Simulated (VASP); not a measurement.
# TlIn (R-3m) in VASP: further runs

The runs below take TlIn through single point, with PBEsol.

All numbers are computed with VASP 6.6.1; they aren't measurements. Logs are shortened: lines on timing, memory, paths and dates and some standing lists are left out, and cuts for length are marked.

### Step 1. The cell of the first run

Symmetry: R-3m, No. 166, trigonal system. The conventional cell has a = 3.413 Å, b = 3.413 Å, c = 16.726 Å, α = 90.00°, β = 90.00°, γ = 120.00°. Within 4.5 Å of Tl (site symmetry -3m) lie 6 Tl at 3.41 Å and 6 In at 3.41 Å. In (site symmetry -3m) has 6 In at 3.41 Å and 6 Tl at 3.41 Å within 4.5 Å.

### Step 2. Single point, PBEsol

Input file INCAR:

```
ALGO     = Normal         # electronic algorithm
EDIFF    = 1E-6           # SCF threshold, eV
ENCUT    = 520            # plane-wave cutoff, eV
GGA      = PS             # functional
ISIF     = 2              # what is computed and relaxed
ISMEAR   = 1              # smearing method
LASPH    = True           # aspherical terms in the spheres
LCHARG   = False          # write CHGCAR
LREAL    = False          # projectors in reciprocal space
LWAVE    = False          # write WAVECAR
NBANDS   = 20             # bands
NELM     = 100            # most SCF steps
PREC     = Accurate       # precision mode
SIGMA    = 0.5            # smearing width, eV
```

Input file KPOINTS:

```
k-points
0
Gamma
  9 9 9
```

Input file POSCAR:

```
TlIn
1.0
    1.7063950000      0.9851880000      5.5754260000
   -1.7063950000      0.9851880000      5.5754260000
    0.0000000000     -1.9703760000      5.5754260000
Tl In
1 1
Direct
    0.5000000000      0.5000000000      0.5000000000
    0.0000000000      0.0000000000      0.0000000000
```

Potentials or basis: VASP PAW PBE potentials, release 64 (Tl_d, In_d).

The run is started by

```
$ cat potpaw_PBE.64/Tl_d/POTCAR potpaw_PBE.64/In_d/POTCAR > POTCAR
$ mpirun -np 1 vasp_std > vasp.out
```

OUTCAR:

```text
EDIFF = 1E-6
   ENCUT = 520
   GGA = PS
   ISIF = 2
   ISMEAR = 1
   LASPH = True
   LREAL = False
   NELM = 100
   PREC = Accurate

 ion  position               nearest neighbor table
   1  0.500  0.500  0.500-   2 3.41   2 3.41   2 3.41   2 3.41   2 3.41   2 3.41
   2  0.000  0.000  0.000-   1 3.41   1 3.41   1 3.41   1 3.41   1 3.41   1 3.41

  LATTYP: Found a trigonal (rhomboedric) cell.
 ALAT       =     5.9133539022
 COS(alpha) =     0.8334588211

  Lattice vectors:

 A1 = (   1.7063950000,   0.9851880000,   5.5754260000)
 A2 = (  -1.7063950000,   0.9851880000,   5.5754260000)
 A3 = (   0.0000000000,  -1.9703760000,   5.5754260000)

Analysis of symmetry for initial positions (statically):
=====================================================================
 Subroutine PRICEL returns:
 Original cell was already a primitive cell.

 Routine SETGRP: Setting up the symmetry group for a
 trigonal (rhombohedral) supercell.

 Subroutine GETGRP returns: Found 12 space group operations
 (whereof 12 operations were pure point group operations)
 out of a pool of 12 trial point group operations.

The static configuration has the point symmetry D_3d.

Analysis of symmetry for dynamics (positions and initial velocities):
=====================================================================
 Subroutine PRICEL returns:
 Original cell was already a primitive cell.

 Routine SETGRP: Setting up the symmetry group for a
 trigonal (rhombohedral) supercell.

 Subroutine GETGRP returns: Found 12 space group operations
 (whereof 12 operations were pure point group operations)
 out of a pool of 12 trial point group operations.

The dynamic configuration has the point symmetry D_3d.

 Subroutine INISYM returns: Found 12 space group operations
 (whereof 12 operations are pure point group operations),
 and found     1 'primitive' translations

----------------------------------------------------------------------------------------

                                     Primitive cell

  volume of cell :      56.2378

  direct lattice vectors                    reciprocal lattice vectors
     1.706395000  0.985188000  5.575426000     0.293015392  0.169172449  0.059786164
    -1.706395000  0.985188000  5.575426000    -0.293015392  0.169172449  0.059786164
     0.000000000 -1.970376000  5.575426000     0.000000000 -0.338344898  0.059786164

  length of vectors
     5.913353902  5.913353902  5.913354096     0.343586558  0.343586558  0.343586460

  position of ions in fractional coordinates (direct lattice)
     0.500000000  0.500000000  0.500000000
     0.000000000  0.000000000  0.000000000

  ion indices of the primitive-cell ions
   primitive index   ion index
                 1           1
                 2           2

----------------------------------------------------------------------------------------

 KPOINTS: k-points

Automatic generation of k-mesh.
 Grid dimensions read from file:
 generate k-points for:    9    9    9

 Generating k-lattice:

  Cartesian coordinates                     Fractional coordinates (reciprocal lattice)
     0.032557266  0.018796939  0.006642907     0.111111111  0.000000000  0.000000000
    -0.032557266  0.018796939  0.006642907     0.000000000  0.111111111  0.000000000
     0.000000000 -0.037593878  0.006642907     0.000000000  0.000000000  0.111111111

  Length of vectors
     0.038176284  0.038176284  0.038176273

  Shift w.r.t. Gamma in fractional coordinates (k-lattice)
     0.000000000  0.000000000  0.000000000

 Subroutine IBZKPT returns following result:
 ===========================================

 Found     85 irreducible k-points:

 Following reciprocal coordinates:
            Coordinates               Weight
  0.000000  0.000000  0.000000      1.000000
  0.111111  0.000000  0.000000      6.000000
  0.222222  0.000000  0.000000      6.000000
  0.333333 -0.000000  0.000000      6.000000
  0.444444  0.000000  0.000000      6.000000
  0.111111  0.111111  0.000000      6.000000
[... 16 lines left out ...]
 -0.333333  0.333333  0.000000      6.000000
  0.444444  0.444444  0.000000      6.000000
 [... further k-points ...]
   k-points           NKPTS =     85   k-points in BZ     NKDIM =     85   number of bands    NBANDS=     20
   number of dos      NEDOS =    301   number of ions     NIONS =      2
   total plane-waves  NPLWV = 110592
   dimension x,y,z NGX =    48 NGY =   48 NGZ =   48
   dimension x,y,z NGXF=    96 NGYF=   96 NGZF=   96
   ions per type =               1   1
   NGX,Y,Z   is equivalent  to a cutoff of  13.49, 13.49, 13.49 a.u.
   NGXF,Y,Z  is equivalent  to a cutoff of  26.99, 26.99, 26.99 a.u.
 SYSTEM =  unknown system
   PREC   = accura    normal or accurate (medium, high low for compatibility)
   ISTART =      0    job   : 0-new  1-cont  2-samecut
   ICHARG =      2    charge: 1-file 2-atom 10-const
   ISPIN  =      1    spin polarized calculation?
   LNONCOLLINEAR =      F non collinear calculations
   LSORBIT =      F    spin-orbit coupling
   LASPH  =      T    aspherical Exc in radial PAW
   ENCUT  =  520.0 eV  38.22 Ry    6.18 a.u.  10.99 10.99 10.99*2*pi/ulx,y,z
   NELM   =    100;   NELMIN=  2; NELMDL= -5     # of ELM steps
   EDIFF  = 0.1E-05   stopping-criterion for ELM
   LREAL  =      F    real-space projection
   EDIFFG = 0.1E-04   stopping-criterion for IOM
   NSW    =      0    number of steps for IOM
   IBRION =     -1    ionic relax: 0-MD 1-quasi-New 2-CG
   NFREE  =      0    steps in history (QN), initial steepest desc. (CG)
   ISIF   =      2    stress and relaxation
   ISYM   =      2    0-nonsym 1-usesym 2-fastsym
   POTIM  = 0.5000    time-step for ionic-motion
   TEBEG  =    0.0;   TEEND  =   0.0 temperature during run
   PSTRESS=    0.0 pullay stress
   NELECT =      26.0000    total number of electrons
   NUPDOWN=      -1.0000    fix difference up-down
   EMIN   =  10.00;   EMAX   =-10.00  energy-range for DOS
   EFERMI =   0.00;   METHOD = LEGACY
   ISMEAR =     1;   SIGMA  =   0.50  broadening in eV -4-tet -1-fermi 0-gaus
   EFERMI_NEDOS =   21; number of points for ismear=-14 and -15
   IALGO  =     38    algorithm
   IMIX   =      4    mixing-type and parameters
     AMIX     =   0.40;   BMIX     =  1.00
     AMIX_MAG =   1.60;   BMIX_MAG =  1.00
  volume/ion in A,a.u.               =      28.12       189.76
  Fermi-wavevector in a.u.,A,eV,Ry     =   1.265872  2.392152 21.802426  1.602433
  Thomas-Fermi vector in A             =   2.399103
   LORBIT       =      0    0 simple, 1 ext, 2 COOP (PROOUT), +10 PAW based schemes
   GGA     = PS    functional components
   LHFCALC =     F    Hartree Fock is set to
   AEXX    =    0.0000 exact exchange contribution
   IVDW    =     0    specifies the selected vdW correction
   LEPSILON=     F    determine dielectric tensor
   LRPA    =     F    only Hartree local field effects (RPA)
 non-spin polarized calculation
 Methfessel and Paxton  Order N= 1 SIGMA  =   0.50
  energy-cutoff  :      520.00
  volume of cell :       56.24
 maximum number of plane-waves:      1536
 NGX is ok and might be reduce to    48
   NGX = 21   NGY = 21   NGZ = 21

 number of electron      25.9999998 magnetization

 Free energy of the ion-electron system (eV)
  ---------------------------------------------------
  ext. energy  EPLUGINS =         0.00000000
  ---------------------------------------------------
  free energy    TOTEN  =        -5.56794101 eV

  energy without entropy =       -5.56432018  energy(sigma->0) =       -5.56673406

 E-fermi :   6.5265     XC(G=0): -10.2591

 val. band max:        6.5091732932   @ k =   0.3333   0.3333   0.0000
 cond. band min:       6.5417562240   @ k =   0.3333  -0.0000   0.0000
 fundamental gap:      0.0325829308
 Fermi energy:         6.5264577781

 k-point     1 :       0.0000    0.0000    0.0000
  band No.  band energies     occupation
      1      -7.9578      2.00000
      2      -7.8876      2.00000
      3      -7.8876      2.00000
      4      -7.7593      2.00000
      5      -7.7593      2.00000
      6      -5.0878      2.00000
[... 12 lines left out ...]
     19      17.1130      0.00000
     20      17.7326      0.00000

 k-point     2 :       0.1111    0.0000    0.0000
  band No.  band energies     occupation
      1      -7.9417      2.00000
      2      -7.8910      2.00000
      3      -7.8595      2.00000
      4      -7.7771      2.00000
      5      -7.7626      2.00000
      6      -5.0476      2.00000
[... 12 lines left out ...]
     19      16.3397     -0.00000
     20      17.4912      0.00000

 k-point     3 :       0.2222    0.0000    0.0000
  band No.  band energies     occupation
      1      -7.9457      2.00000
      2      -7.8566      2.00000
      3      -7.8211      2.00000
      4      -7.7883      2.00000
      5      -7.7702      2.00000
      6      -5.0552      2.00000
[... 12 lines left out ...]
     19      15.5359     -0.00000
     20      17.4054      0.00000

 k-point     4 :       0.3333   -0.0000    0.0000
  band No.  band energies     occupation
      1      -7.9761      2.00000
      2      -7.8705      2.00000
      3      -7.7938      2.00000
      4      -7.7810      2.00000
      5      -7.7032      2.00000
      6      -5.1314      2.00000
[... 12 lines left out ...]
     19      14.9448     -0.00000
     20      16.0807     -0.00000

 k-point     5 :       0.4444    0.0000    0.0000
  band No.  band energies     occupation
      1      -7.9980      2.00000
      2      -7.9018      2.00000
      3      -7.7872      2.00000
      4      -7.7524      2.00000
      5      -7.6476      2.00000
      6      -5.1857      2.00000
[... 12 lines left out ...]
     19      14.6220     -0.00000
     20      15.5482     -0.00000
[... 353 lines left out ...]
      6      -5.0939      2.00000
[... 12 lines left out ...]
     19      15.8624     -0.00000
     20      16.4801     -0.00000

 k-point    22 :      -0.4444    0.3333   -0.0000
  band No.  band energies     occupation
      1      -7.9030      2.00000
      2      -7.8814      2.00000
      3      -7.8304      2.00000
      4      -7.7878      2.00000
      5      -7.7078      2.00000
      6      -4.9485      2.00000
[... 12 lines left out ...]
     19      15.2099     -0.00000
     20      16.9573      0.00000

 k-point    23 :      -0.3333    0.3333    0.0000
  band No.  band energies     occupation
      1      -7.8716      2.00000
      2      -7.8624      2.00000
      3      -7.7895      2.00000
      4      -7.7876      2.00000
      5      -7.7857      2.00000
      6      -4.8595      2.00000
[... 12 lines left out ...]
     19      15.1250     -0.00000
     20      17.9078      0.00000

 k-point    24 :       0.4444    0.4444    0.0000
  band No.  band energies     occupation
      1      -8.0028      2.00000
      2      -7.9193      2.00000
      3      -7.7948      2.00000
      4      -7.7645      2.00000
      5      -7.6478      2.00000
      6      -5.1780      2.00000
[... 12 lines left out ...]
     19      14.7287     -0.00000
     20      15.0407     -0.00000

 [... further k-points ...]

------------------------ aborting loop because EDIFF is reached ----------------------------------------

  FORCE on cell =-STRESS in cart. coord.  units (eV):
  Direction    XX          YY          ZZ          XY          YZ          ZX
  --------------------------------------------------------------------------------------
  -------------------------------------------------------------------------------------
  Total       -0.5571109     -0.5571114     -0.4562974      0.0000000      0.0000000     -0.0000000
  in kB      -15.8717299    -15.8717424    -12.9996175      0.0000000      0.0000000     -0.0000000
  external PRESSURE =     -14.9143633 kB  Pullay stress =       0.0000000 kB

 VOLUME and BASIS-vectors are now :
 -----------------------------------------------------------------------------
  energy-cutoff  :      520.00
  volume of cell :       56.24
      direct lattice vectors                 reciprocal lattice vectors
     1.706395000  0.985188000  5.575426000     0.293015392  0.169172449  0.059786164
    -1.706395000  0.985188000  5.575426000    -0.293015392  0.169172449  0.059786164
     0.000000000 -1.970376000  5.575426000     0.000000000 -0.338344898  0.059786164

 POSITION                                       TOTAL-FORCE (eV/Angst)
 -----------------------------------------------------------------------------------
      0.00000      0.00000      8.36314         0.000000     -0.000000     -0.000000
      0.00000      0.00000      0.00000        -0.000000      0.000000      0.000000
 -----------------------------------------------------------------------------------
    total drift:                                0.000000      0.000000     -0.000000

  FREE ENERGIE OF THE ION-ELECTRON SYSTEM (eV)
  ---------------------------------------------------
  free  energy   TOTEN  =        -5.5679410062 eV

  energy  without entropy=       -5.5643201785  energy(sigma->0) =       -5.56673406
```

Wall time 3.5 min (1 thread of Intel Xeon 8259CL, shared host); peak memory 0.37 GiB.

What came out:

```
Free energy            : -5.5679 eV
Pressure               : -1.5 GPa
Band gap on the k mesh : zero (bands 13 and 14 overlap by 4.58 eV)
```

Levels at points of the mesh, in eV from the Fermi level:
```csv
k point,band 9,band 10,band 11,band 12,band 13,band 14,band 15,band 16,band 17,band 18
"(0.00, 0.00, 0.00)",-11.14,-11.14,-9.66,-4.70,-3.02,8.12,8.12,10.16,10.25,10.25
```

Caveat: so wide a smearing shifts energies and pressures; the PAW data sets were made with another functional, which shifts forces and pressure a little; spin-orbit coupling is left out, which moves the levels of the heavy elements.

### Step 3. Single point, PBEsol

Input file INCAR:

```
SYSTEM = TlIn
PREC = Accurate ; ENCUT = 520
EDIFF = 1E-6 ; ISMEAR = 1
SIGMA = 0.3 ; LREAL = .False.
LASPH = .True. ; NELM = 60
ALGO = Normal ; ISIF = 2
LWAVE = .False. ; LCHARG = .False.
GGA = PS ; NBANDS = 20
```

Input file KPOINTS:

```
Automatic mesh
0
Gamma
  9 9 9
  0 0 0
```

POSCAR is that of step 2.

Potentials or basis: VASP PAW PBE potentials, release 64 (Tl_d, In_d).

The run is started by

```
$ cat potpaw_PBE.64/Tl_d/POTCAR potpaw_PBE.64/In_d/POTCAR > POTCAR
$ mpirun -np 1 vasp_std > vasp.out
```

It took 3.7 min on 1 thread of Intel Xeon 8259CL, shared host; peak memory 0.37 GiB.

Results (log left out):

```yaml
Free_energy: -5.5654 eV
Pressure: -1.5 GPa
Band_gap_on_the_k_mesh: zero (bands 13 and 14 overlap by 4.58 eV)
```

Stress tensor (GPa, compression positive):
```
-1.57  0.00  0.00
 0.00 -1.57  0.00
 0.00  0.00 -1.41
```

Levels at points of the mesh, in eV from the Fermi level:
```
           k point  band 9  band 10  band 11  band 12  band 13  band 14  band 15  band 16  band 17  band 18
(0.00, 0.00, 0.00)  -11.12   -11.12    -9.64    -4.68    -2.99     8.14     8.14    10.19    10.27    10.27
```

Caveat: so wide a smearing shifts energies and pressures; the PAW data sets were made with another functional, which shifts forces and pressure a little; spin-orbit coupling is left out, which moves the levels of the heavy elements.

### Step 4. Single point, PBEsol

Input file INCAR:

```
ALGO = Normal
EDIFF = 1E-6
ENCUT = 520
GGA = PS
ISIF = 2
ISMEAR = 1
LASPH = T
LCHARG = F
LREAL = F
LWAVE = F
NBANDS = 20
NELM = 80
PREC = Accurate
SIGMA = 0.2
```

Input file KPOINTS:

```
k-points
0
Gamma
  9 9 9
```

POSCAR is that of step 3.

The run is started by

```
$ cat potpaw_PBE.64/Tl_d/POTCAR potpaw_PBE.64/In_d/POTCAR > POTCAR
$ mpirun -np 1 vasp_std > vasp.out
```

It took 4 min on 1 thread of Intel Xeon 8259CL, shared host; peak memory 0.37 GiB.

It converged, with:

- Free energy: -5.5637 eV
- Pressure: -1.5 GPa
- Band gap on the k mesh: zero (bands 13 and 14 overlap by 4.58 eV)

Stress tensor (GPa, compression positive):
```
-1.56  0.00  0.00
 0.00 -1.56  0.00
 0.00  0.00 -1.45
```

Levels at points of the mesh, in eV from the Fermi level:
| k point | band 9 | band 10 | band 11 | band 12 | band 13 | band 14 | band 15 | band 16 | band 17 | band 18 |
| --- | --- | --- | --- | --- | --- | --- | --- | --- | --- | --- |
| (0.00, 0.00, 0.00) | -11.11 | -11.11 | -9.63 | -4.67 | -2.98 | 8.15 | 8.15 | 10.20 | 10.29 | 10.29 |

Caveat: the PAW data sets were made with another functional, which shifts forces and pressure a little; spin-orbit coupling is left out, which moves the levels of the heavy elements.

### Step 5. Single point, PBEsol

Input file INCAR:

```
SYSTEM = TlIn
PREC = Accurate
ENCUT = 520
EDIFF = 1E-6
ISMEAR = 1
SIGMA = 0.1
LREAL = .FALSE.
LASPH = .TRUE.
NELM = 60
ALGO = Normal
ISIF = 2
LWAVE = .FALSE.
LCHARG = .FALSE.
GGA = PS
NBANDS = 20
```

Input file KPOINTS:

```
regular mesh
0
G
  9 9 9
  0 0 0
```

POSCAR is that of step 4.

The run is started by

```
$ cat potpaw_PBE.64/Tl_d/POTCAR potpaw_PBE.64/In_d/POTCAR > POTCAR
$ mpirun -np 1 vasp_std > vasp.out
```

It took 4.7 min on 1 thread of Intel Xeon 8259CL, shared host; peak memory 0.37 GiB.

Results (log left out):

```yaml
Free_energy: -5.5614 eV
Pressure: -1.5 GPa
Band_gap_on_the_k_mesh: zero (bands 13 and 14 overlap by 4.58 eV)
```

Levels at points of the mesh, in eV from the Fermi level:
```tsv
k point	band 10	band 11	band 12	band 13	band 14	band 15	band 16	band 17
(0.00, 0.00, 0.00)	-11.10	-9.62	-4.66	-2.97	8.16	8.16	10.21	10.29
```

Caveat: the PAW data sets were made with another functional, which shifts forces and pressure a little; spin-orbit coupling is left out, which moves the levels of the heavy elements.

### Step 6. Overview

| smearing | gap on the mesh (eV) | pressure (GPa) |
| --- | --- | --- |
| methfessel-paxton 0.5 eV | none | -1.5 |
| methfessel-paxton 0.3 eV | none | -1.5 |
| methfessel-paxton 0.2 eV | none | -1.5 |
| methfessel-paxton 0.1 eV | none | -1.5 |

Alike in all rows: task single point; level PBEsol; potentials or basis VASP PAW PBE potentials, release 64 (Tl_d, In_d); no spin polarisation; cell as given; k mesh 9 × 9 × 9; cutoff (eV) 520.

Caveats: the PAW data sets were made with another functional, which shifts forces and pressure a little; spin-orbit coupling is left out, which moves the levels of the heavy elements; so wide a smearing shifts energies and pressures (at least some runs).

Absolute energies hang on the potentials; compare differences alone.
